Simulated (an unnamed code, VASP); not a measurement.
# HfS2 in two plane-wave programs, part 2 of 2

One calculation is typed for both programs; each brings its own data sets. How far apart do they land? Of the first pair: The structure shown is the end of the unnamed-code relaxation below.

VASP 6.6.1 and the unnamed code.

So far: The starting structure; the unnamed code: relaxation, PBE; VASP: single point, PBE, cell relaxed in part, pair 1; Comparison.

## Step 6: VASP: single point, PBE, start cell, pair 2

Level of this step: PBE; plane waves and PAW (Hf_pv, S) (VASP).

The same cell, functional and mesh now go to VASP, with its own data sets.

File INCAR:

```
SYSTEM = HfS2
PREC = Accurate
ENCUT = 400
EDIFF = 1E-06
NELM = 120
ISMEAR = 0
SIGMA = 0.01
LREAL = .FALSE.
ALGO = Normal
GGA = PE
NBANDS = 17
LASPH = .TRUE.
LORBIT = 11
LWAVE = .FALSE.
LCHARG = .FALSE.
ISIF = 2
GGA_COMPAT = .FALSE.
EFERMI = MIDGAP
KPAR = 2
```

File POSCAR:

```
HfS2
1.0
    3.6701300000      0.0000000000      0.0000000000
   -1.8350650000      3.1784260000      0.0000000000
    0.0000000000      0.0000000000      6.8983480000
Hf S
1 2
Direct
    0.0000000000      0.0000000000      0.0000000000
    0.6666666142      0.3333332285      0.7892675174
    0.3333333858      0.6666667715      0.2107324826
```

File KPOINTS:

```
Automatic mesh
0
Gamma
9 9 4
0 0 0
```

Potentials, in the order of the species: Hf_pv and S (PBE family, release 64).

On the command line:

```bash
> mpirun -np 2 vasp_std
```

Numbers of over 12 decimals in the logs are rounded to 6 here.

What it wrote:

```text
[... set-up lines as in an earlier step ...]
 entering main loop
       N       E                     dE             d eps       ncg     rms          rms(c)
DAV:   1     0.827474779662E+02    0.82747E+02   -0.94435E+03  1534   0.906E+02
DAV:   2    -0.197539447272E+02   -0.10250E+03   -0.99163E+02  1970   0.214E+02
DAV:   3    -0.247866648376E+02   -0.50327E+01   -0.50188E+01  1962   0.438E+01
DAV:   4    -0.248577289783E+02   -0.71064E-01   -0.71023E-01  2047   0.596E+00
[...]
DAV:  12    -0.229223260625E+02   -0.86290E-05   -0.35294E-05  1712   0.332E-02    0.407E-02
DAV:  13    -0.229223307089E+02   -0.46464E-05   -0.12133E-05  1740   0.198E-02    0.136E-02
DAV:  14    -0.229223310618E+02   -0.35292E-06   -0.12250E-06  1642   0.775E-03
   1 F= -.22922331E+02 E0= -.22922331E+02  d E =0.000000E+00
```

Hardware: 2 MPI ranks of Intel Xeon Platinum 8375C at 2.90GHz (Ice Lake), shared host.

OUTCAR, selected parts (step 6):

```text
  Total       -0.8896307     -0.8896308     -0.7231121      0.0000000      0.0000000     -0.0000000
  in kB      -17.7125744    -17.7125764    -14.3971837      0.0000000      0.0000000     -0.0000000
  external PRESSURE =     -16.6074448 kB  Pullay stress =       0.0000000 kB

 POSITION                                       TOTAL-FORCE (eV/Angst)
 -----------------------------------------------------------------------------------
      0.00000      0.00000      0.00000         0.000000      0.000000      0.000000
      1.83506      1.05948      5.44464        -0.000000      0.000000      0.239455
      0.00000      2.11895      1.45371         0.000000      0.000000     -0.239455
 -----------------------------------------------------------------------------------
    total drift:                               -0.000000     -0.000000      0.000000

  FREE ENERGIE OF THE ION-ELECTRON SYSTEM (eV)
  ---------------------------------------------------
  free  energy   TOTEN  =       -22.9223310618 eV

  energy  without entropy=      -22.9223310618  energy(sigma->0) =      -22.92233106

[... 1 part as in an earlier step ...]

[... 2 further parts left out ...]
[key lines of the parts left out:]
E-fermi :   2.2101
```

The run ends at a pressure of -1.66 GPa, with forces up to 0.24 eV/Å.

## Step 7: Differences

What differs besides the data sets and the points named for the pairs above, as far as they apply: the data sets hold 38 valence electrons in the unnamed code (on its PAW soft_1 files) and 22 in VASP; the cutoff is 420 eV in the unnamed code and 400 eV in VASP. Total energies have different zeros and are not compared.

Forces (eV/Å; atoms numbered as in POSCAR):

| atom | unnamed code x, y, z | VASP x, y, z |
| --- | --- | --- |
| Hf1 | 0.000, 0.000, 0.000 | 0.000, 0.000, 0.000 |
| S2 | 0.000, 0.000, 0.175 | 0.000, 0.000, 0.239 |
| S3 | 0.000, 0.000, -0.175 | 0.000, 0.000, -0.239 |

The forces differ by 30 meV/Å r.m.s., which is 26.8 % of the r.m.s. force of 0.113 eV/Å (both taken over all components).

## Step 8: unnamed code: zone-centre phonons, PBE

Second derivatives magnify differences that forces hide, and they need a tight electronic threshold. The cell compared in this pair holds 78.09 Å³, against 80.47 Å³ for the pair before.

The cell is taken from a series of runs on this material, whose earlier steps may have relaxed, scaled, displaced or heated it; both programs get it as it stands.

File input.yaml:

```yaml
crystal:
  lattice:
    - [3.6510010394, 0.0, 0.0]
    - [-1.8255005197, 3.1618596494, 0.0]
    - [0.0, 0.0, 6.7647893629]
  atoms:
    - { symbol: Hf, position: [0.0, 0.0, 0.0] }
    - { symbol: S, position: [0.6666666667, 0.3333333333, 0.7861282419] }
    - { symbol: S, position: [0.3333333333, 0.6666666667, 0.2138717581] }
kpoints:
  mp_grid: { grid: [9, 9, 4] }
hamiltonian:
  xc: pbe
  pseudopotentials: { kind: paw, paw: { folder: soft_1 } }
scf:
  occupations: { method: fixed }
output:
  eigenvalues: true
phonons:
  method: dfpt
  dielectric: true
  rigid_motions: translations
```

On the command line:

```bash
> dft run input.yaml --threads 4 --pin off --max-ram 8192MiB --backend cpu --events-out ev --progress --plain --runs-dir out
```

What it wrote:

```text
[...]
Crystal: 3 atoms, lattice volume = 78.092 Å³
Basis set: ecut = 420 eV, 1511 PW (Γ), exchange–correlation on 50×50×96 points (8 copies of the dense FFT grid, shifted against one another)
Bands: 23, of which v1, the nominal top of the filled ones, is band 19 counted from 1 (18 counted from 0)
Symmetry: 12 space group operations
k-points: 95 of 324 (irreducible under 2 space group operations, time reversal used)
[...]
optical modes at Γ + LO–TO along q̂ = [1.0000, 0.0000, 0.0000]:
      ω (cm⁻¹)  modes    IR ((D/Å)²/amu)
[...]
optical modes at Γ + LO–TO along q̂ = [0.0000, 1.0000, 0.0000]:
      ω (cm⁻¹)  modes    IR ((D/Å)²/amu)
[...]
optical modes at Γ + LO–TO along q̂ = [0.0000, 0.0000, 1.0000]:
      ω (cm⁻¹)  modes    IR ((D/Å)²/amu)
        141.25      2            44.0327
        250.05      2             0.0000
        313.24      1             0.8967
        314.52      1             0.0000
[key lines of the parts left out:]
SCF converged after 12 iterations
Free energy (F): -17531.055321 eV
Fermi energy:    6.247896 eV
```

Wall time 2.4 min (4 threads of AMD EPYC (Zen 3), shared host); peak memory 1.4 GiB.

## Step 9: VASP: zone-centre phonons, PBE

The same cell, functional and mesh now go to VASP, with its own data sets.

Changes to INCAR since step 6:

```diff
@@ -2,4 +2,4 @@
 PREC = Accurate
-ENCUT = 400
-EDIFF = 1E-06
+ENCUT = 500
+EDIFF = 1E-08
 NELM = 120
@@ -16,2 +16,4 @@
 ISIF = 2
+IBRION = 8
+LEPSILON = .TRUE.
 GGA_COMPAT = .FALSE.
```

File POSCAR:

```
HfS2
1.0
    3.6510010394      0.0000000000      0.0000000000
   -1.8255005197      3.1618596494      0.0000000000
    0.0000000000      0.0000000000      6.7647893629
Hf S
1 2
Direct
    0.0000000000      0.0000000000      0.0000000000
    0.6666666667      0.3333333333      0.7861282419
    0.3333333333      0.6666666667      0.2138717581
```

KPOINTS is that of step 6.

On the command line:

```bash
> mpirun -np 2 vasp_std
```

What it wrote:

```text
[... set-up lines as in an earlier step ...]
 entering main loop
       N       E                     dE             d eps       ncg     rms          rms(c)
[... 13 cycles as in an earlier step ...]
DAV:  14    -0.229310673344E+02   -0.56993E-06   -0.14447E-06  2026   0.822E-03    0.601E-03
DAV:  15    -0.229310674127E+02   -0.78358E-07   -0.89534E-08  1904   0.184E-03    0.243E-03
DAV:  16    -0.229310674688E+02   -0.56027E-07   -0.57141E-08  1688   0.141E-03    0.192E-03
DAV:  17    -0.229310674423E+02    0.26468E-07   -0.37296E-09  1442   0.339E-04    0.116E-03
DAV:  18    -0.229310674423E+02   -0.14325E-10   -0.11142E-09   907   0.207E-04
   1 F= -.22931067E+02 E0= -.22931067E+02  d E =0.000000E+00
 Linear response reoptimize wavefunctions to high precision
DAV:   1    -0.229310674493E+02   -0.69604E-08   -0.18639E-10  1098   0.976E-05
DAV:   2    -0.229310674493E+02   -0.19327E-10   -0.18777E-11   868   0.338E-05
 Linear response G [H, r] |phi>, progress :
  Direction:   1
       N       E                     dE             d eps       ncg     rms
[...]
RMM:  24    -0.105827256155E+00   -0.29923E-10   -0.25266E-07 10311   0.220E-04    0.943E-08
 first order change of Fermi-energy  -0.10875E+00
 force on displaced ion       2 direction 1 :  -4.496   0.000  -0.001
 Born effective charge ion    2 direction 1 :  -3.421   0.000   0.000
 Linear response progress:
  Degree of freedom:   4/  4
       N       E                     dE             d eps       ncg     rms          rms(c)
RMM:   1    -0.128870467250E+00   -0.12887E+00    0.18594E-02  3600   0.189E+00
RMM:   2    -0.127425728538E+00    0.14447E-02   -0.24912E-03  2415   0.306E-01    0.552E-01
RMM:   3    -0.127574526921E+00   -0.14880E-03   -0.50422E-04  2476   0.944E-02    0.297E-01
RMM:   4    -0.127852141935E+00   -0.27762E-03   -0.17336E-04  2586   0.500E-02    0.640E-02
[...]
RMM:  20    -0.127817886920E+00    0.14666E-09   -0.36984E-07  2436   0.217E-04    0.123E-07
RMM:  21    -0.127817887179E+00   -0.25889E-09   -0.29183E-07  2418   0.217E-04    0.132E-07
RMM:  22    -0.127817887122E+00    0.57016E-10   -0.31105E-07  2437   0.217E-04    0.122E-07
 first order change of Fermi-energy   0.84135E-01
 force on displaced ion       2 direction 3 :   0.000   0.000  -9.788
 Born effective charge ion    2 direction 3 :  -0.000   0.000  -0.680
 Born effective charges drift removed
 Linear response finished
```

From OUTCAR (step 9):

```text
  Total       -0.2498252     -0.2498252     -0.1993220      0.0000000      0.0000000      0.0000000
  in kB       -5.1255205     -5.1255205     -4.0893755      0.0000000      0.0000000      0.0000000
  external PRESSURE =      -4.7801388 kB  Pullay stress =       0.0000000 kB

 POSITION                                       TOTAL-FORCE (eV/Angst)
 -----------------------------------------------------------------------------------
      0.00000      0.00000      0.00000        -0.000000      0.000000      0.000000
      1.82550      1.05395      5.31799         0.000000      0.000000      0.066790
     -0.00000      2.10791      1.44680        -0.000000     -0.000000     -0.066790
 -----------------------------------------------------------------------------------
    total drift:                                0.000000      0.000000      0.000000

 MACROSCOPIC STATIC DIELECTRIC TENSOR (including local field effects in DFT)
 ------------------------------------------------------
           9.019200     0.000000     0.000000
           0.000000     9.019200     0.000000
           0.000000     0.000000     3.345451
 ------------------------------------------------------

 MACROSCOPIC STATIC DIELECTRIC TENSOR IONIC CONTRIBUTION
 ------------------------------------------------------
          32.264301     0.000000    -0.000000
           0.000000    32.264301     0.000000
          -0.000000     0.000000     0.270914
 ------------------------------------------------------

[... 2 parts as in an earlier step ...]
```

The dielectric response converges more slowly with the mesh than energies do, so tensor and charges may still move on a finer one.

## Step 10: Differences

What differs besides the data sets and the points named for the pairs above, as far as they apply: VASP's response is taken on the typed mesh, the unnamed code refines its own for the field response alone; the data sets hold 38 valence electrons in the unnamed code (on its PAW soft_1 files) and 22 in VASP. Total energies have different zeros and are not compared.

The two programs side by side:

| quantity | unnamed code | VASP | difference |
| --- | --- | --- | --- |
| ε∞ xx | 8.78 | 9.02 | -2.63 % |
| ε∞ yy | 8.78 | 9.02 | -2.63 % |
| ε∞ zz | 3.35 | 3.35 | +0.12 % |
| Born charge of Hf1 (mean of the diagonal) (e) | 4.92 | 4.99 | -0.07 |
| Born charge of S2 (mean of the diagonal) (e) | -2.46 | -2.50 | +0.03 |
| optical mode 1 to 2 (cm⁻¹) | 141.2 | 138.7 | +1.84 % |
| optical mode 3 to 4 (cm⁻¹) | 250.1 | 249.1 | +0.36 % |
| optical mode 5 (cm⁻¹) | 301.3 | 301.8 | -0.15 % |
| optical mode 6 (cm⁻¹) | 314.5 | 314.7 | -0.05 % |

Modes are paired by rising frequency, not by their patterns, so a pair may set unlike modes beside each other; they are those without the splitting of longitudinal modes.

## Step 11: Results

| Quantity | Value |
| --- | --- |
| r.m.s. force difference (single point, PBE, cell relaxed in part, pair 1) | 32 meV/Å |
| difference in pressure (single point, PBE, cell relaxed in part, pair 1) | 0.52 GPa |
| r.m.s. force difference (single point, PBE, start cell, pair 2) | 30 meV/Å |
| r.m.s. difference of the optical zone-centre modes, each program's sorted by frequency (zone-centre phonons, PBE) | 1.6 cm⁻¹ |
| difference in ε∞ xx (zone-centre phonons, PBE) | -2.6 % |

In words: The r.m.s. force difference is 32 meV/Å (single point, PBE, cell relaxed in part, pair 1), beyond the 12 meV/Å picked in this series as the mark of a large difference. The data sets hold unlike numbers of valence electrons (38 in the unnamed code and 22 in VASP), so part of the differences may come from the potentials. What causes the difference of the single point, PBE, cell relaxed in part, pair 1 pair stays open here. What causes the difference of the single point, PBE, start cell, pair 2 pair stays open here. Among the rows given in per cent, the largest difference of the zone-centre phonons, PBE pair is in ε∞ xx, -2.6 %. 1 further pair of this series is not shown here. Such differences can come from data sets, numerical settings and the points named under the comparisons, not from the functional's error against experiment.

[Lines on the potential files, build, host, timing and source positions are cut from VASP's logs without a mark.]

[Logs are printed without paths, hosts, clocks, repeated set-up lines and the standing remarks that a program may print on its own settings, such as how far it seeks lower states.]

[Hosts, paths, dates, database ids (printed as entryN), source tags and the programs' standing remarks are cut or masked in the printed files.]

[VASP runs that did not converge can be left out without a line of their own.]
